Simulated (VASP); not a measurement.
# LiCa3 (I4/mmm) in VASP: further runs, part 2 of 2

VASP 6.6.1. Earlier steps stand in the parts before.

**3. Single point, r2SCAN**

The input, POSCAR:

```
LiCa3
1.0
   -2.5993260000      2.5993260000      5.5599290000
    2.5993260000     -2.5993260000      5.5599290000
    2.5993260000      2.5993260000     -5.5599290000
Li Ca
1 3
Direct
    0.0000000000      0.0000000000      0.0000000000
    0.7500000000      0.2500000000      0.5000000000
    0.2500000000      0.7500000000      0.5000000000
    0.5000000000      0.5000000000      0.0000000000
```

The input, INCAR.step1:

```
PREC = Accurate
ENCUT = 830
ISMEAR = -1
SIGMA = 0.1
LREAL = F
LASPH = T
NELM = 120
NBANDS = 24
GGA = PE
ALGO = Normal
EDIFF = 1E-5
LWAVE = T
LCHARG = F
GGA_COMPAT = F
```

The input, INCAR.step2:

```
PREC = Accurate
ENCUT = 830
EDIFF = 1E-6
ISMEAR = -1
SIGMA = 0.1
LREAL = F
LASPH = T
NELM = 120
ALGO = Normal
ISIF = 2
LWAVE = F
LCHARG = F
METAGGA = R2SCAN
LMIXTAU = T
NBANDS = 24
ISTART = 1
GGA_COMPAT = F
```

The input, KPOINTS:

```
regular mesh
0
Gamma
  3 3 3
```

Potentials or basis: VASP PAW PBE potentials, release 64 (Li_sv, Ca_sv).

On the command line:

```bash
$ cat potpaw_PBE.64/Li_sv/POTCAR potpaw_PBE.64/Ca_sv/POTCAR > POTCAR
$ cp INCAR.step1 INCAR
$ mpirun -np 1 vasp_std > vasp.out
$ cp INCAR.step2 INCAR
$ mpirun -np 1 vasp_std > vasp.out
```

OUTCAR:

```text
PREC = Accurate
   ENCUT = 830
   EDIFF = 1E-6
   ISMEAR = -1
   LREAL = F
   LASPH = T
   NELM = 120
   ISIF = 2
   METAGGA = R2SCAN
   ISTART = 1

 ion  position               nearest neighbor table
   1  0.000  0.000  0.000-
   2  0.750  0.250  0.500-
   3  0.250  0.750  0.500-
   4  0.500  0.500  0.000-

  LATTYP: Found a body centered tetragonal cell.
 ALAT       =     5.1986520000
 C/A-ratio  =     2.1389887225

  Lattice vectors:

 A1 = (  -2.5993260000,   2.5993260000,   5.5599290000)
 A2 = (   2.5993260000,  -2.5993260000,   5.5599290000)
 A3 = (   2.5993260000,   2.5993260000,  -5.5599290000)

Analysis of symmetry for initial positions (statically):
=====================================================================
 Subroutine PRICEL returns:
 Original cell was already a primitive cell.

 Routine SETGRP: Setting up the symmetry group for a
 body centered tetragonal supercell.

 Subroutine GETGRP returns: Found 16 space group operations
 (whereof 16 operations were pure point group operations)
 out of a pool of 16 trial point group operations.

The static configuration has the point symmetry D_4h.

Analysis of symmetry for dynamics (positions and initial velocities):
=====================================================================
 Subroutine PRICEL returns:
 Original cell was already a primitive cell.

 Routine SETGRP: Setting up the symmetry group for a
 body centered tetragonal supercell.

 Subroutine GETGRP returns: Found 16 space group operations
 (whereof 16 operations were pure point group operations)
 out of a pool of 16 trial point group operations.

[... 96 lines left out ...]
   NELECT =      33.0000    total number of electrons
   NUPDOWN=      -1.0000    fix difference up-down
   EMIN   =  10.00;   EMAX   =-10.00  energy-range for DOS
   EFERMI =   0.00;   METHOD = LEGACY
   ISMEAR =    -1;   SIGMA  =   0.10  broadening in eV -4-tet -1-fermi 0-gaus
   EFERMI_NEDOS =   21; number of points for ismear=-14 and -15
   IALGO  =     38    algorithm
   IMIX   =      4    mixing-type and parameters
     AMIX     =   0.40;   BMIX     =  1.00
     AMIX_MAG =   1.60;   BMIX_MAG =  1.00
  volume/ion in A,a.u.               =      37.57       253.51
  Fermi-wavevector in a.u.,A,eV,Ry     =   0.987710  1.866500 13.273436  0.975570
  Thomas-Fermi vector in A             =   2.119183
   LORBIT       =      0    0 simple, 1 ext, 2 COOP (PROOUT), +10 PAW based schemes
   METAGGA = R2SCAN    functional components
   LHFCALC =     F    Hartree Fock is set to
   AEXX    =    0.0000 exact exchange contribution
   IVDW    =     0    specifies the selected vdW correction
   LEPSILON=     F    determine dielectric tensor
   LRPA    =     F    only Hartree local field effects (RPA)
 non-spin polarized calculation
  energy-cutoff  :      830.00
  volume of cell :      150.26
 maximum number of plane-waves:      8171
 NGX is ok and might be reduce to    64
   NGX = 31   NGY = 31   NGZ = 31

 number of electron      33.0000002 magnetization

 Free energy of the ion-electron system (eV)
  ---------------------------------------------------
  ext. energy  EPLUGINS =         0.00000000
  ---------------------------------------------------
  free energy    TOTEN  =       -23.30121798 eV

  energy without entropy =      -23.16374055  energy(sigma->0) =      -23.23247926

 E-fermi :   1.6735     XC(G=0):  -8.0330

 val. band max:        1.6252923533   @ k =  -0.3333   0.3333   0.0000
 cond. band min:       1.6858074889   @ k =  -0.3333   0.3333   0.0000
 fundamental gap:      0.0605151356
 Fermi energy:         1.6735173974

 k-point     1 :       0.0000    0.0000    0.0000
  band No.  band energies     occupation
      1     -46.4396      2.00000
      2     -42.1607      2.00000
      3     -42.0763      2.00000
      4     -42.0564      2.00000
      5     -22.3037      2.00000
      6     -22.2675      2.00000
[... 151 lines left out ...]
     23       3.6625      0.00000
     24       4.7304      0.00000

------------------------ aborting loop because EDIFF is reached ----------------------------------------

  FORCE on cell =-STRESS in cart. coord.  units (eV):
  Direction    XX          YY          ZZ          XY          YZ          ZX
  --------------------------------------------------------------------------------------
  -------------------------------------------------------------------------------------
  Total        0.4102670      0.4102670      0.9024067      0.0000000      0.0000000      0.0000000
  in kB        4.3744801      4.3744801      9.6219289      0.0000000      0.0000000      0.0000000
  external PRESSURE =       6.1236297 kB  Pullay stress =       0.0000000 kB

 VOLUME and BASIS-vectors are now :
 -----------------------------------------------------------------------------
  energy-cutoff  :      830.00
  volume of cell :      150.26
      direct lattice vectors                 reciprocal lattice vectors
    -2.599326000  2.599326000  5.559929000     0.000000000  0.192357557  0.089929206
     2.599326000 -2.599326000  5.559929000     0.192357557  0.000000000  0.089929206
     2.599326000  2.599326000 -5.559929000     0.192357557  0.192357557  0.000000000

 POSITION                                       TOTAL-FORCE (eV/Angst)
 -----------------------------------------------------------------------------------
      0.00000      0.00000      0.00000        -0.000000     -0.000000     -0.000000
     -0.00000      2.59933      2.77996        -0.000000      0.000000      0.000000
      2.59933     -0.00000      2.77996         0.000000     -0.000000     -0.000000
      0.00000      0.00000      5.55993        -0.000000     -0.000000     -0.000000
 -----------------------------------------------------------------------------------
    total drift:                               -0.000000     -0.000000     -0.000000

  FREE ENERGIE OF THE ION-ELECTRON SYSTEM (eV)
  ---------------------------------------------------
  free  energy   TOTEN  =       -23.3012179797 eV

  energy  without entropy=      -23.1637405451  energy(sigma->0) =      -23.23247926
```

OUTCAR.step1:

```text
PREC = Accurate
   ENCUT = 830
   ISMEAR = -1
   LREAL = F
   LASPH = T
[... 369 lines left out ...]
      0.00000      0.00000      0.00000         0.000000     -0.000000      0.000000
     -0.00000      2.59933      2.77996         0.000000      0.000000     -0.000000
      2.59933     -0.00000      2.77996        -0.000000      0.000000     -0.000000
      0.00000      0.00000      5.55993         0.000000     -0.000000      0.000000
 -----------------------------------------------------------------------------------
    total drift:                               -0.000000     -0.000000     -0.000000

  FREE ENERGIE OF THE ION-ELECTRON SYSTEM (eV)
  ---------------------------------------------------
  free  energy   TOTEN  =        -7.5370192367 eV

  energy  without entropy=       -7.4005560332  energy(sigma->0) =       -7.46878763
```

OSZICAR.step1:

```text
N       E                     dE             d eps       ncg     rms          rms(c)
DAV:   1     0.348413271772E+03    0.34841E+03   -0.18234E+04   288   0.170E+03
DAV:   2     0.141470127145E+02   -0.33427E+03   -0.32752E+03   312   0.430E+02
DAV:   3    -0.548328003932E+01   -0.19630E+02   -0.19191E+02   544   0.760E+01
DAV:   4    -0.751097353282E+01   -0.20277E+01   -0.20116E+01   472   0.245E+01
DAV:   5    -0.758615369702E+01   -0.75180E-01   -0.75160E-01   464   0.467E+00    0.390E+00
DAV:   6    -0.755264476287E+01    0.33509E-01   -0.68771E-02   456   0.224E+00    0.227E+00
DAV:   7    -0.753727701718E+01    0.15368E-01   -0.49355E-02   384   0.198E+00    0.195E-01
DAV:   8    -0.753689173613E+01    0.38528E-03   -0.68301E-03   520   0.439E-01    0.127E-01
DAV:   9    -0.753698709423E+01   -0.95358E-04   -0.52154E-04   448   0.136E-01    0.378E-02
DAV:  10    -0.753701765528E+01   -0.30561E-04   -0.10163E-04   416   0.558E-02    0.868E-03
DAV:  11    -0.753701923672E+01   -0.15814E-05   -0.75017E-06   288   0.262E-02
   1 F= -.75370192E+01 E0= -.74687876E+01  d E =-.136463E+00
```

Run time: 3.2 min. Hardware: 1 thread of Intel Xeon 6975P-C (Granite Rapids), shared host; peak memory 0.63 GiB.

What came out:

```yaml
Free_energy: -23.3012 eV
Pressure: 0.6 GPa
Band_gap_on_the_k_mesh: zero (an odd number of electrons rules out a gap without spin polarisation)
```

Levels at points of the mesh, in eV from the Fermi level:
| k point | band 12 | band 13 | band 14 | band 15 | band 16 | band 17 | band 18 | band 19 | band 20 | band 21 |
| --- | --- | --- | --- | --- | --- | --- | --- | --- | --- | --- |
| (0.00, 0.00, 0.00) | -23.78 | -23.78 | -4.14 | -0.15 | 0.10 | 0.71 | 0.90 | 0.90 | 1.29 | 1.29 |

Caveat: the k points lie up to 0.44 Å⁻¹ apart, too coarse for converged energies and pressures of a metal; the PAW data sets were made with another functional, which shifts forces and pressure a little.

**4. Single point, r2SCAN**

POSCAR is that of step 3.

The input, INCAR.step1:

```
ALGO = Normal ; EDIFF = 1E-5
ENCUT = 830 ; GGA = PE
GGA_COMPAT = False ; ISMEAR = -1
LASPH = True ; LCHARG = False
LREAL = False ; LWAVE = True
NBANDS = 24 ; NELM = 120
PREC = Accurate ; SIGMA = 0.1
```

The input, INCAR.step2:

```
ALGO = Normal ; EDIFF = 1E-6
ENCUT = 830 ; GGA_COMPAT = False
ISIF = 2 ; ISMEAR = -1
ISTART = 1 ; LASPH = True
LCHARG = True ; LELF = True
LMIXTAU = True ; LREAL = False
LVHAR = True ; LWAVE = False
METAGGA = R2SCAN ; NBANDS = 24
NELM = 120 ; PREC = Accurate
SIGMA = 0.1
```

The input, KPOINTS:

```
k-points
0
Gamma
  4 4 4
```

On the command line:

```bash
$ cat potpaw_PBE.64/Li_sv/POTCAR potpaw_PBE.64/Ca_sv/POTCAR > POTCAR
$ cp INCAR.step1 INCAR
$ mpirun -np 1 vasp_std > vasp.out
$ cp INCAR.step2 INCAR
$ mpirun -np 1 vasp_std > vasp.out
```

Run time: 5.5 min. Hardware: 1 thread of Intel Xeon 6975P-C (Granite Rapids), shared host; peak memory 0.66 GiB.

The run converged. Its results:

```
Free energy            : -23.2767 eV
Pressure               : 0.6 GPa
Band gap on the k mesh : zero (an odd number of electrons rules out a gap without spin polarisation)
```

Stress tensor (GPa, compression positive):
```
0.67 0.00 0.00
0.00 0.67 0.00
0.00 0.00 0.53
```

Levels at points of the mesh, in eV from the Fermi level:
```csv
k point,band 14,band 15,band 16,band 17,band 18,band 19
"(0.00, 0.00, 0.00)",-4.19,-0.20,0.05,0.65,0.85,0.85
"(0.50, 0.00, 0.00)",-2.51,-2.17,-0.51,-0.12,0.83,0.97
"(0.50, 0.50, 0.00)",-1.45,-1.20,-0.65,-0.49,-0.16,-0.16
"(0.50, 0.50, 0.50)",-3.02,-2.65,-0.36,0.46,1.13,1.13
```

Caveat: the PAW data sets were made with another functional, which shifts forces and pressure a little.

**5. Summary**

```tsv
k mesh	gap on the mesh (eV)	pressure (GPa)
2 × 2 × 2	none	0.5
3 × 3 × 3	none	0.6
4 × 4 × 4	none	0.6
```

Alike in all rows: task single point; level r2SCAN; potentials or basis VASP PAW PBE potentials, release 64 (Li_sv, Ca_sv); no spin polarisation; cell as given; cutoff (eV) 830; smearing fermi-dirac 0.1 eV.

Caveats: some runs use coarse meshes; the PAW data sets were made with another functional, which shifts forces and pressure a little.

Absolute energies hang on the potentials; compare differences alone.

The gap in the log of VASP goes by the Fermi energy; the results here count the filled bands.